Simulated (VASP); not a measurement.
# Li7Ga8Br24 (a cell with a defect) (V_Li1) in VASP: single point with PBEsol

Aim: the single point of Li7Ga8Br24 (a cell with a defect) (V_Li1) with PBEsol.

Program: VASP 6.6.1. These are calculated values, not measurements. Logs are shortened: lines on timing, memory, paths and dates and some standing lists are left out, and cuts for length are marked.

**1. The cell of the first run**

The cell holds a defect, 39 atoms: a = 12.987 Å, b = 9.956 Å, c = 12.179 Å, α = 71.04°, β = 49.51°, γ = 62.49°.

**2. Single point, PBEsol**

Contents of INCAR:

```
SYSTEM = Li7Ga8Br24
PREC = Accurate ; ENCUT = 520
EDIFF = 1E-7 ; ISMEAR = 0
SIGMA = 0.01 ; LREAL = Auto
LASPH = .TRUE. ; NELM = 100
ALGO = Normal ; ISIF = 2
LWAVE = .FALSE. ; LCHARG = .FALSE.
GGA = PS ; NELECT = 292.0
NBANDS = 172
```

Contents of KPOINTS:

```
regular mesh
0
G
  1 1 1
  0 0 0
```

Contents of POSCAR:

```
Li7Ga8Br24
1.0
   -0.4790707600     10.2863337600      7.9129598000
    6.0407723400      0.0000000000      7.9142655900
    6.5198431000     10.2863337600      0.0013057900
Li Ga Br
7 8 24
Direct
   -0.0069024947      0.4945543678      0.5052312300
    0.5095365553      0.0025098509     -0.0058141266
    0.0139719547     -0.0236395102      0.5031257088
    0.4858307405      0.5223893644     -0.0022663883
    0.2491200742      0.2528547529      0.7471914248
    0.7501406915      0.7492452878      0.2502801803
    0.7506283438      0.2476679429      0.2489736463
    0.3653135242      0.5897723040      0.3818347326
    0.8713549283      0.0783016959      0.8921747238
    0.4272142633      0.3229763669      0.8157076577
    0.9338597898      0.8169594570      0.3186736561
    0.1347379925      0.9087716691      0.1186344747
    0.6306569549      0.4186438842      0.6078061346
    0.0734102705      0.1732117271      0.6852582929
    0.5668464998      0.6810194101      0.1817219295
    0.3995308394      0.2985797993      0.0336173906
    0.8923313451      0.7878656360      0.5449717384
    0.1011431585      0.1994149331      0.4667696199
    0.6086489198      0.7091047196      0.9554890384
    0.1967337422      0.4610564985      0.8710381649
    0.7016415600      0.9693964393      0.3725492809
    0.3288227881      0.7527032248      0.9208150321
    0.8237678149      0.2409363603      0.4234422849
    0.4620611960      0.3516007901      0.4711853280
    0.9554956924      0.8461134620      0.9887095624
    0.2208201646      0.9711900676      0.2130237265
    0.7143276792      0.4698455875      0.7107422835
    0.0387951816      0.1469556075      0.0288346942
    0.5437839085      0.6512373844      0.5142193029
    0.2799949271      0.5262356419      0.2873107970
    0.7862079293      0.0267186444      0.7906037420
    0.3051723174      0.0379125826      0.6280627174
    0.7982148419      0.5282475597      0.1292539292
    0.4813217667      0.0711523761      0.7792092371
    0.9724115456      0.5705679132      0.2845192870
    0.0203811170      0.4258683421      0.7209035158
    0.5276148453      0.9273599032      0.2163530975
    0.1716014753      0.7458532718      0.5795846490
    0.6772466679      0.2564253834      0.0767175702
```

Potentials or basis: VASP PAW PBE potentials, release 64 (Li_sv, Ga_d, Br).

Run with:

```
$ cat potpaw_PBE.64/Li_sv/POTCAR potpaw_PBE.64/Ga_d/POTCAR potpaw_PBE.64/Br/POTCAR > POTCAR
$ mpirun -np 1 vasp_gam > vasp.out
```

OUTCAR:

```text
SYSTEM = Li7Ga8Br24
   PREC = Accurate
   ENCUT = 520
   EDIFF = 1E-7
   ISMEAR = 0
   LREAL = Auto
   LASPH = .TRUE.
   NELM = 100
   ISIF = 2
   GGA = PS
   NELECT = 292.0

 ion  position               nearest neighbor table
   1  0.993  0.495  0.505-  17 2.65  18 2.66
   2  0.510  0.003  0.994-  19 2.65  16 2.66  37 2.70
   3  0.014  0.976  0.503-  38 2.66
   4  0.486  0.522  0.998-  22 2.66
   5  0.249  0.253  0.747-  32 2.53  20 2.54
   6  0.750  0.749  0.250-  21 2.65  33 2.65
   7  0.751  0.248  0.249-
   8  0.365  0.590  0.382-  38 2.34  30 2.39  24 2.39  15 2.47
   9  0.871  0.078  0.892-  25 2.34  39 2.38  31 2.39  14 2.51
  10  0.427  0.323  0.816-  20 2.34  16 2.38  34 2.38  13 2.52
  11  0.934  0.817  0.319-  17 2.38  21 2.38  35 2.39  12 2.47
  12  0.135  0.909  0.119-  22 2.35  28 2.39  26 2.39  11 2.47
  13  0.631  0.419  0.608-  29 2.34  23 2.37  27 2.39  10 2.52
  14  0.073  0.173  0.685-  32 2.35  18 2.38  36 2.39   9 2.51
  15  0.567  0.681  0.182-  19 2.38  33 2.38  37 2.39   8 2.47
  16  0.400  0.299  0.034-  10 2.38   2 2.66
  17  0.892  0.788  0.545-  11 2.38   1 2.65
  18  0.101  0.199  0.467-  14 2.38   1 2.66
  19  0.609  0.709  0.955-  15 2.38   2 2.65
  20  0.197  0.461  0.871-  10 2.34   5 2.54
  21  0.702  0.969  0.373-  11 2.38   6 2.65
  22  0.329  0.753  0.921-  12 2.35   4 2.66
  23  0.824  0.241  0.423-  13 2.37
  24  0.462  0.352  0.471-   8 2.39
  25  0.955  0.846  0.989-   9 2.34
  26  0.221  0.971  0.213-  12 2.39
  27  0.714  0.470  0.711-  13 2.39
  28  0.039  0.147  0.029-  12 2.39
  29  0.544  0.651  0.514-  13 2.34
  30  0.280  0.526  0.287-   8 2.39
  31  0.786  0.027  0.791-   9 2.39
  32  0.305  0.038  0.628-  14 2.35   5 2.53
  33  0.798  0.528  0.129-  15 2.38   6 2.65
  34  0.481  0.071  0.779-  10 2.38
  35  0.972  0.571  0.285-  11 2.39
  36  0.020  0.426  0.721-  14 2.39
  37  0.528  0.927  0.216-  15 2.39   2 2.70
  38  0.172  0.746  0.580-   8 2.34   3 2.66
  39  0.677  0.256  0.077-   9 2.38

  LATTYP: Found a base centered monoclinic cell.
 ALAT       =    13.0396864615
 B/A-ratio  =     1.5776964869
 C/A-ratio  =     0.7635329850
 COS(beta)  =    -0.6068920507

  Lattice vectors:

 A1 = (  -6.5198431000,  10.2863337600,  -0.0013057900)
 A2 = (  -6.5198431000, -10.2863337600,  -0.0013057900)
 A3 = (   6.0407723400,   0.0000000000,   7.9142655900)

Analysis of symmetry for initial positions (statically):
=====================================================================
 Subroutine PRICEL returns:
 Original cell was already a primitive cell.

 Routine SETGRP: Setting up the symmetry group for a
 base centered monoclinic supercell.

 Subroutine GETGRP returns: Found  1 space group operations
 (whereof  1 operations were pure point group operations)
 out of a pool of  4 trial point group operations.

The static configuration has the point symmetry C_1 .

Analysis of symmetry for dynamics (positions and initial velocities):
=====================================================================
 Subroutine PRICEL returns:
 Original cell was already a primitive cell.

 Routine SETGRP: Setting up the symmetry group for a
 base centered monoclinic supercell.

 Subroutine GETGRP returns: Found  1 space group operations
 (whereof  1 operations were pure point group operations)
 out of a pool of  4 trial point group operations.

The dynamic configuration has the point symmetry C_1 .

 Subroutine INISYM returns: Found  1 space group operations
 (whereof  1 operations are pure point group operations),
 and found     1 'primitive' translations

----------------------------------------------------------------------------------------

                                     Primitive cell

  volume of cell :    1061.3826

  direct lattice vectors                    reciprocal lattice vectors
    -0.479070760 10.286333760  7.912959800    -0.076700687  0.048608184  0.058543826
     6.040772340  0.000000000  7.914265590     0.076675377 -0.048608184  0.067829604
     6.519843100 10.286333760  0.001305790     0.076700687  0.048608184 -0.058543826

  length of vectors
    12.986650985  9.956230727 12.178547449     0.108042263  0.113325744  0.108042263

  position of ions in fractional coordinates (direct lattice)
     0.993097505  0.494554368  0.505231230
     0.509536555  0.002509851  0.994185873
     0.013971955  0.976360490  0.503125709
     0.485830740  0.522389364  0.997733612
     0.249120074  0.252854753  0.747191425
     0.750140692  0.749245288  0.250280180
[... 31 lines left out ...]
     0.171601475  0.745853272  0.579584649
     0.677246668  0.256425383  0.076717570

  ion indices of the primitive-cell ions
   primitive index   ion index
                 1           1
                 2           2
                 3           3
                 4           4
                 5           5
                 6           6
[... 31 lines left out ...]
                38          38
                39          39

----------------------------------------------------------------------------------------

 KPOINTS: regular mesh

Automatic generation of k-mesh.
 Grid dimensions read from file:
 generate k-points for:    1    1    1

 Generating k-lattice:

  Cartesian coordinates                     Fractional coordinates (reciprocal lattice)
    -0.076700687  0.048608184  0.058543826     1.000000000 -0.000000000 -0.000000000
     0.076675377 -0.048608184  0.067829604    -0.000000000  1.000000000  0.000000000
     0.076700687  0.048608184 -0.058543826     0.000000000  0.000000000  1.000000000

  Length of vectors
     0.108042263  0.113325744  0.108042263

  Shift w.r.t. Gamma in fractional coordinates (k-lattice)
     0.000000000  0.000000000  0.000000000

 Subroutine IBZKPT returns following result:
 ===========================================

 Found      1 irreducible k-points:

 Following reciprocal coordinates:
            Coordinates               Weight
  0.000000  0.000000  0.000000      1.000000
   k-points           NKPTS =      1   k-points in BZ     NKDIM =      1   number of bands    NBANDS=    172
   number of dos      NEDOS =    301   number of ions     NIONS =     39
   total plane-waves  NPLWV = 752640
   dimension x,y,z NGX =    98 NGY =   80 NGZ =   96
   dimension x,y,z NGXF=   196 NGYF=  160 NGZF=  192
   ions per type =               7   8  24
   NGX,Y,Z   is equivalent  to a cutoff of  12.55, 13.36, 13.10 a.u.
   NGXF,Y,Z  is equivalent  to a cutoff of  25.09, 26.72, 26.21 a.u.
 SYSTEM =  Li7Ga8Br24
   PREC   = accura    normal or accurate (medium, high low for compatibility)
   ISTART =      0    job   : 0-new  1-cont  2-samecut
   ICHARG =      2    charge: 1-file 2-atom 10-const
   ISPIN  =      1    spin polarized calculation?
   LNONCOLLINEAR =      F non collinear calculations
   LSORBIT =      F    spin-orbit coupling
   LASPH  =      T    aspherical Exc in radial PAW
   ENCUT  =  520.0 eV  38.22 Ry    6.18 a.u.  24.15 18.51 22.64*2*pi/ulx,y,z
   NELM   =    100;   NELMIN=  2; NELMDL= -5     # of ELM steps
   EDIFF  = 0.1E-06   stopping-criterion for ELM
   LREAL  =      T    real-space projection
   EDIFFG = 0.1E-05   stopping-criterion for IOM
   NSW    =      0    number of steps for IOM
   IBRION =     -1    ionic relax: 0-MD 1-quasi-New 2-CG
   NFREE  =      0    steps in history (QN), initial steepest desc. (CG)
   ISIF   =      2    stress and relaxation
   ISYM   =      2    0-nonsym 1-usesym 2-fastsym
   POTIM  = 0.5000    time-step for ionic-motion
   TEBEG  =    0.0;   TEEND  =   0.0 temperature during run
   PSTRESS=    0.0 pullay stress
   NELECT =     292.0000    total number of electrons
   NUPDOWN=      -1.0000    fix difference up-down
   EMIN   =  10.00;   EMAX   =-10.00  energy-range for DOS
   EFERMI =   0.00;   METHOD = LEGACY
   ISMEAR =     0;   SIGMA  =   0.01  broadening in eV -4-tet -1-fermi 0-gaus
   EFERMI_NEDOS =   21; number of points for ismear=-14 and -15
   IALGO  =     38    algorithm
   IMIX   =      4    mixing-type and parameters
     AMIX     =   0.40;   BMIX     =  1.00
     AMIX_MAG =   1.60;   BMIX_MAG =  1.00
  volume/ion in A,a.u.               =      27.21       183.66
  Fermi-wavevector in a.u.,A,eV,Ry     =   1.064744  2.012074 15.424644  1.133679
  Thomas-Fermi vector in A             =   2.200272
   LORBIT       =      0    0 simple, 1 ext, 2 COOP (PROOUT), +10 PAW based schemes
   GGA     = PS    functional components
   LHFCALC =     F    Hartree Fock is set to
   AEXX    =    0.0000 exact exchange contribution
   IVDW    =     0    specifies the selected vdW correction
   LEPSILON=     F    determine dielectric tensor
   LRPA    =     F    only Hartree local field effects (RPA)
 non-spin polarized calculation
 Gauss-broadening in eV      SIGMA  =   0.01
  energy-cutoff  :      520.00
  volume of cell :     1061.38
 maximum number of plane-waves:     14319
 NGX is ok and might be reduce to    98
   NGX = 49   NGY = 37   NGZ = 45

 number of electron     292.0000016 magnetization

 Free energy of the ion-electron system (eV)
  ---------------------------------------------------
  ext. energy  EPLUGINS =         0.00000000
  ---------------------------------------------------
  free energy    TOTEN  =      -124.99091684 eV

  energy without entropy =     -124.99091684  energy(sigma->0) =     -124.99091684

 E-fermi :   0.2818     XC(G=0):  -8.3620

 val. band max:        0.2388873128   @ k =   0.0000   0.0000   0.0000
 cond. band min:       0.3246982435   @ k =   0.0000   0.0000   0.0000
 fundamental gap:      0.0858109307
 Fermi energy:         0.2817975934

 k-point     1 :       0.0000    0.0000    0.0000
  band No.  band energies     occupation
      1     -44.1326      2.00000
      2     -43.9888      2.00000
      3     -43.9854      2.00000
      4     -43.9675      2.00000
      5     -43.9663      2.00000
      6     -43.9111      2.00000
[... 150 lines left out ...]
    157       5.2395      0.00000
    158       5.2969      0.00000
 [bands above 158 left out]

------------------------ aborting loop because EDIFF is reached ----------------------------------------

  FORCE on cell =-STRESS in cart. coord.  units (eV):
  Direction    XX          YY          ZZ          XY          YZ          ZX
  --------------------------------------------------------------------------------------
  -------------------------------------------------------------------------------------
  Total       -6.0405491     -4.4547375     -9.6805814      0.6562986     -0.1479675      0.5619834
  in kB       -9.1183241     -6.7245112    -14.6130223      0.9906952     -0.2233597      0.8483246
  external PRESSURE =     -10.1519526 kB  Pullay stress =       0.0000000 kB

 VOLUME and BASIS-vectors are now :
 -----------------------------------------------------------------------------
  energy-cutoff  :      520.00
  volume of cell :     1061.38
      direct lattice vectors                 reciprocal lattice vectors
    -0.479070760 10.286333760  7.912959800    -0.076700687  0.048608184  0.058543826
     6.040772340  0.000000000  7.914265590     0.076675377 -0.048608184  0.067829604
     6.519843100 10.286333760  0.001305790     0.076700687  0.048608184 -0.058543826

 POSITION                                       TOTAL-FORCE (eV/Angst)
 -----------------------------------------------------------------------------------
      5.80575     15.41231     11.77303        -0.000619      0.000413      0.002663
      6.25299     15.46779      4.05310         0.000741     -0.000346      0.000193
      9.17158      5.31904      7.83839         0.001642     -0.000958      0.000957
      9.42795     15.26044      7.97999        -0.000976      0.001510      0.001095
      6.27966     10.24839      3.97341         0.000581     -0.001545      0.001185
      5.79844     10.29066     11.86589         0.000498      0.000045      0.000237
[... 31 lines left out ...]
      8.20212      7.72695      7.26151         0.004083      0.003656      0.000743
      1.72474      7.75553      7.38854         0.007422      0.004823     -0.000224
 -----------------------------------------------------------------------------------
    total drift:                               -0.010659      0.007137     -0.013524

  FREE ENERGIE OF THE ION-ELECTRON SYSTEM (eV)
  ---------------------------------------------------
  free  energy   TOTEN  =      -124.9909168439 eV

  energy  without entropy=     -124.9909168438  energy(sigma->0) =     -124.99091684
```

Wall time 21 min (1 thread of AMD EPYC 7R13 (Zen 3), shared host); peak memory 1.2 GiB.

What came out:

```
Free energy   : -124.9909 eV
Largest force : 0.020 eV/Å
```

Forces in eV/Å, atoms in the order of the input:
```
Li  -0.001  0.000  0.003
Li   0.001  0.000  0.000
Li   0.002 -0.001  0.001
Li  -0.001  0.002  0.001
Li   0.001 -0.002  0.001
Li   0.000  0.000  0.000
Li   0.002  0.001  0.001
Ga  -0.004  0.001  0.017
Ga  -0.002  0.000  0.004
Ga   0.001 -0.003  0.000
Ga  -0.003 -0.004  0.004
Ga   0.001 -0.001 -0.004
Ga   0.004 -0.001  0.001
Ga   0.002  0.004 -0.005
Ga   0.007  0.002 -0.018
Br   0.000  0.000 -0.002
Br   0.004  0.003 -0.003
Br  -0.002 -0.006  0.001
Br  -0.008 -0.007  0.003
Br   0.005  0.003  0.001
Br   0.001  0.001 -0.006
Br   0.001  0.000  0.002
Br   0.000 -0.007 -0.002
Br  -0.004  0.005 -0.004
Br  -0.003  0.008 -0.005
Br  -0.004 -0.001  0.000
Br  -0.001 -0.002  0.003
Br  -0.003  0.000 -0.001
Br  -0.002 -0.003 -0.001
Br   0.005 -0.003 -0.002
Br   0.004 -0.005 -0.001
Br  -0.009 -0.001 -0.004
Br  -0.003  0.004  0.002
Br  -0.004  0.003 -0.003
Br  -0.007  0.003  0.002
Br   0.002 -0.001  0.004
Br   0.008  0.002  0.008
Br   0.004  0.004  0.001
Br   0.007  0.005  0.000
```

Caveat: the k points lie up to 0.71 Å⁻¹ apart; the cell carries a net charge on a neutralising background, which shifts energy and pressure; the cell is charged against a uniform background, so pressure and absolute levels hang on convention; the cutoff is under 1.25 times the usual one of these potentials, so pressure, stress and relaxed cells hold a basis-set (Pulay) error; the PAW data sets were made with another functional, which shifts forces and pressure a little.
